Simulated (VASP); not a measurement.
# LiIn (Fd-3m) in VASP: further runs, part 2 of 2

VASP 6.6.1. The steps go on from the part before.

**3. Single point, PBEsol (strained)**

INCAR

```
SYSTEM = LiIn
PREC = Accurate
ENCUT = 520
EDIFF = 1E-7
ISMEAR = 0
SIGMA = 0.1
LREAL = .FALSE.
LASPH = .TRUE.
NELM = 100
ALGO = Normal
ISIF = 2
LWAVE = .FALSE.
LCHARG = .FALSE.
GGA = PS
NBANDS = 24
```

KPOINTS

```
regular mesh
0
G
  12 12 12
  0 0 0
```

POSCAR

```
LiIn
1.0
    0.0000000000      3.3377958900      3.3377958900
    3.3377958900      0.0000000000      3.3377958900
    3.3377958900      3.3377958900      0.0000000000
Li In
2 2
Direct
    0.0000000000      0.0000000000      0.0000000000
    0.2500000000      0.2500000000      0.2500000000
    0.5000000000      0.5000000000      0.5000000000
    0.7500000000      0.7500000000      0.7500000000
```

Potentials or basis: VASP PAW PBE potentials, release 64 (Li_sv, In_d).

Command:

```console
cat potpaw_PBE.64/Li_sv/POTCAR potpaw_PBE.64/In_d/POTCAR > POTCAR
mpirun -np 1 vasp_std > vasp.out
```

OUTCAR:

```text
SYSTEM = LiIn
   PREC = Accurate
   ENCUT = 520
   EDIFF = 1E-7
   ISMEAR = 0
   LREAL = .FALSE.
   LASPH = .TRUE.
   NELM = 100
   ISIF = 2
   GGA = PS

 ion  position               nearest neighbor table
   1  0.000  0.000  0.000-   4 2.89   4 2.89   4 2.89   4 2.89
   2  0.250  0.250  0.250-   3 2.89   3 2.89   3 2.89   3 2.89
   3  0.500  0.500  0.500-   2 2.89   2 2.89   2 2.89   4 2.89   4 2.89   4 2.89   4 2.89   2 2.89

   4  0.750  0.750  0.750-   3 2.89   3 2.89   3 2.89   1 2.89   1 2.89   1 2.89   3 2.89   1 2.89

  LATTYP: Found a face centered cubic cell.
 ALAT       =     6.6755917800

  Lattice vectors:

 A1 = (   0.0000000000,   3.3377958900,   3.3377958900)
 A2 = (   3.3377958900,   0.0000000000,   3.3377958900)
 A3 = (   3.3377958900,   3.3377958900,   0.0000000000)

Analysis of symmetry for initial positions (statically):
=====================================================================
 Subroutine PRICEL returns:
 Original cell was already a primitive cell.

 Routine SETGRP: Setting up the symmetry group for a
 face centered cubic supercell.

 Subroutine GETGRP returns: Found 48 space group operations
 (whereof 24 operations were pure point group operations)
 out of a pool of 48 trial point group operations.

The static configuration has the point symmetry T_d .
 The point group associated with its full space group is O_h .

Analysis of symmetry for dynamics (positions and initial velocities):
=====================================================================
 Subroutine PRICEL returns:
 Original cell was already a primitive cell.

 Routine SETGRP: Setting up the symmetry group for a
 face centered cubic supercell.

 Subroutine GETGRP returns: Found 48 space group operations
 (whereof 24 operations were pure point group operations)
 out of a pool of 48 trial point group operations.

The dynamic configuration has the point symmetry T_d .
 The point group associated with its full space group is O_h .

 Subroutine INISYM returns: Found 48 space group operations
[... 114 lines left out ...]
   EMIN   =  10.00;   EMAX   =-10.00  energy-range for DOS
   EFERMI =   0.00;   METHOD = LEGACY
   ISMEAR =     0;   SIGMA  =   0.10  broadening in eV -4-tet -1-fermi 0-gaus
   EFERMI_NEDOS =   21; number of points for ismear=-14 and -15
   IALGO  =     38    algorithm
   IMIX   =      4    mixing-type and parameters
     AMIX     =   0.40;   BMIX     =  1.00
     AMIX_MAG =   1.60;   BMIX_MAG =  1.00
  volume/ion in A,a.u.               =      18.59       125.47
  Fermi-wavevector in a.u.,A,eV,Ry     =   1.235914  2.335540 20.782686  1.527484
  Thomas-Fermi vector in A             =   2.370544
   LORBIT       =      0    0 simple, 1 ext, 2 COOP (PROOUT), +10 PAW based schemes
   GGA     = PS    functional components
   LHFCALC =     F    Hartree Fock is set to
   AEXX    =    0.0000 exact exchange contribution
   IVDW    =     0    specifies the selected vdW correction
   LEPSILON=     F    determine dielectric tensor
   LRPA    =     F    only Hartree local field effects (RPA)
 non-spin polarized calculation
 Gauss-broadening in eV      SIGMA  =   0.10
  energy-cutoff  :      520.00
  volume of cell :       74.37
 maximum number of plane-waves:      2044
   NGX = 17   NGY = 17   NGZ = 17

 number of electron      32.0000036 magnetization

 Free energy of the ion-electron system (eV)
  ---------------------------------------------------
  ext. energy  EPLUGINS =         0.00000000
  ---------------------------------------------------
  free energy    TOTEN  =       -11.09690566 eV

  energy without entropy =      -11.09347624  energy(sigma->0) =      -11.09519095

 E-fermi :   6.9530     XC(G=0):  -9.8137

 val. band max:        6.9318204885   @ k =  -0.4167   0.4167   0.0000
 cond. band min:       6.9790875955   @ k =   0.3333   0.3333   0.0000
 fundamental gap:      0.0472671069
 Fermi energy:         6.9529657730

 k-point     1 :       0.0000    0.0000    0.0000
  band No.  band energies     occupation
      1     -39.9779      2.00000
      2     -39.9533      2.00000
      3      -8.4595      2.00000
      4      -8.4595      2.00000
      5      -8.4595      2.00000
      6      -8.4046      2.00000
[... 637 lines left out ...]
     23      13.5140      0.00000
     24      16.0211      0.00000

 [... further k-points ...]
[... 5 lines left out ...]
  --------------------------------------------------------------------------------------
  -------------------------------------------------------------------------------------
  Total        0.9006839      0.9006839      0.9006839      0.0000000     -0.0000000      0.0000000
  in kB       19.4032129     19.4032129     19.4032129      0.0000000     -0.0000000      0.0000000
  external PRESSURE =      19.4032129 kB  Pullay stress =       0.0000000 kB

 VOLUME and BASIS-vectors are now :
 -----------------------------------------------------------------------------
  energy-cutoff  :      520.00
  volume of cell :       74.37
      direct lattice vectors                 reciprocal lattice vectors
     0.000000000  3.337795890  3.337795890    -0.149799453  0.149799453  0.149799453
     3.337795890  0.000000000  3.337795890     0.149799453 -0.149799453  0.149799453
     3.337795890  3.337795890  0.000000000     0.149799453  0.149799453 -0.149799453

 POSITION                                       TOTAL-FORCE (eV/Angst)
 -----------------------------------------------------------------------------------
      0.00000      0.00000      0.00000         0.000000      0.000000      0.000000
      1.66890      1.66890      1.66890        -0.000000     -0.000000     -0.000000
      3.33780      3.33780      3.33780        -0.000000     -0.000000     -0.000000
      5.00669      5.00669      5.00669         0.000000      0.000000      0.000000
 -----------------------------------------------------------------------------------
    total drift:                                0.000000      0.000000      0.000000

  FREE ENERGIE OF THE ION-ELECTRON SYSTEM (eV)
  ---------------------------------------------------
  free  energy   TOTEN  =       -11.0969056568 eV

  energy  without entropy=      -11.0934762373  energy(sigma->0) =      -11.09519095
```

Run time: 56 s. Hardware: 1 thread of Intel Xeon 6975P-C (Granite Rapids), shared host; peak memory 0.26 GiB.

Results:

* Free energy: -11.0969 eV
* Band gap on the k mesh: zero (band 16 reaches 7.55 eV, above the bottom of band 17 at 6.86 eV)

Caveat: the cell differs from its parent crystal (strained); the cutoff is under 1.25 times the usual one of these potentials, so pressure, stress and relaxed cells hold a basis-set (Pulay) error; the PAW data sets were made with another functional, which shifts forces and pressure a little; spin-orbit coupling is left out, which moves the levels of the heavy elements.

**4. Single point, PBEsol (strained)**

INCAR

```
SYSTEM = LiIn
  PREC = Accurate
  ENCUT = 520
  EDIFF = 1E-7
  ISMEAR = 0
  SIGMA = 0.1
  LREAL = .FALSE.
  LASPH = .TRUE.
  NELM = 100
  ALGO = Normal
  ISIF = 2
  LWAVE = .FALSE.
  LCHARG = .TRUE.
  GGA = PS
  LELF = .TRUE.
  LVHAR = .TRUE.
  NBANDS = 24
```

KPOINTS is that of step 3.

POSCAR

```
LiIn
1.0
    0.0000000000      3.4441664400      3.4441664400
    3.4441664400      0.0000000000      3.4441664400
    3.4441664400      3.4441664400      0.0000000000
Li In
2 2
Direct
    0.0000000000      0.0000000000      0.0000000000
    0.2500000000      0.2500000000      0.2500000000
    0.5000000000      0.5000000000      0.5000000000
    0.7500000000      0.7500000000      0.7500000000
```

Potentials or basis: VASP PAW PBE potentials, release 64 (Li_sv, In_d).

Command:

```console
cat potpaw_PBE.64/Li_sv/POTCAR potpaw_PBE.64/In_d/POTCAR > POTCAR
mpirun -np 1 vasp_std > vasp.out
```

OUTCAR:

```text
SYSTEM = LiIn
   PREC = Accurate
   ENCUT = 520
   EDIFF = 1E-7
   ISMEAR = 0
   LREAL = .FALSE.
   LASPH = .TRUE.
   NELM = 100
   ISIF = 2
   GGA = PS

 ion  position               nearest neighbor table
   1  0.000  0.000  0.000-   4 2.98   4 2.98   4 2.98   4 2.98
   2  0.250  0.250  0.250-   3 2.98   3 2.98   3 2.98   3 2.98
   3  0.500  0.500  0.500-   2 2.98   2 2.98   2 2.98   2 2.98   4 2.98   4 2.98   4 2.98   4 2.98

   4  0.750  0.750  0.750-   3 2.98   3 2.98   3 2.98   1 2.98   3 2.98   1 2.98   1 2.98   1 2.98

  LATTYP: Found a face centered cubic cell.
 ALAT       =     6.8883328800
[... 848 lines left out ...]
  --------------------------------------------------------------------------------------
  -------------------------------------------------------------------------------------
  Total       -0.8700620     -0.8700620     -0.8700620     -0.0000000      0.0000000     -0.0000000
  in kB      -17.0599758    -17.0599758    -17.0599758     -0.0000000      0.0000000     -0.0000000
  external PRESSURE =     -17.0599758 kB  Pullay stress =       0.0000000 kB

 VOLUME and BASIS-vectors are now :
 -----------------------------------------------------------------------------
  energy-cutoff  :      520.00
  volume of cell :       81.71
      direct lattice vectors                 reciprocal lattice vectors
     0.000000000  3.444166440  3.444166440    -0.145173007  0.145173007  0.145173007
     3.444166440  0.000000000  3.444166440     0.145173007 -0.145173007  0.145173007
     3.444166440  3.444166440  0.000000000     0.145173007  0.145173007 -0.145173007

 POSITION                                       TOTAL-FORCE (eV/Angst)
 -----------------------------------------------------------------------------------
      0.00000      0.00000      0.00000         0.000000      0.000000      0.000000
      1.72208      1.72208      1.72208        -0.000000     -0.000000     -0.000000
      3.44417      3.44417      3.44417         0.000000     -0.000000     -0.000000
      5.16625      5.16625      5.16625        -0.000000     -0.000000      0.000000
 -----------------------------------------------------------------------------------
    total drift:                                0.000000      0.000000      0.000000

  FREE ENERGIE OF THE ION-ELECTRON SYSTEM (eV)
  ---------------------------------------------------
  free  energy   TOTEN  =       -11.0998404998 eV

  energy  without entropy=      -11.0957384439  energy(sigma->0) =      -11.09778947
```

Run time: 55 s. Hardware: 1 thread of Intel Xeon 6975P-C (Granite Rapids), shared host; peak memory 0.27 GiB.

What came out:

| Quantity | Value |
| --- | --- |
| Free energy | -11.0998 eV |
| Band gap on the k mesh | zero (band 16 reaches 6.62 eV, above the bottom of band 17 at 5.83 eV) |

Caveat: the cell differs from its parent crystal (strained); the cutoff is under 1.25 times the usual one of these potentials, so pressure, stress and relaxed cells hold a basis-set (Pulay) error; the PAW data sets were made with another functional, which shifts forces and pressure a little; spin-orbit coupling is left out, which moves the levels of the heavy elements.

**5. The runs side by side**

```csv
level,cell,gap on the mesh (eV)
r2SCAN,"a = 4.855 Å, angles 60.0°, 4 atoms",none
PBEsol,"a = 4.720 Å, angles 60.0°, 4 atoms",none
PBEsol,"a = 4.871 Å, angles 60.0°, 4 atoms",none
```

Alike in all rows: task single point; potentials or basis VASP PAW PBE potentials, release 64 (Li_sv, In_d); no spin polarisation; k mesh 12 × 12 × 12; cutoff (eV) 520; smearing gaussian 0.1 eV.

Caveats: the cutoff is under 1.25 times the usual one of these potentials, so pressure, stress and relaxed cells hold a basis-set (Pulay) error; the PAW data sets were made with another functional, which shifts forces and pressure a little; spin-orbit coupling is left out, which moves the levels of the heavy elements.

Absolute energies hang on the potentials; compare differences alone.
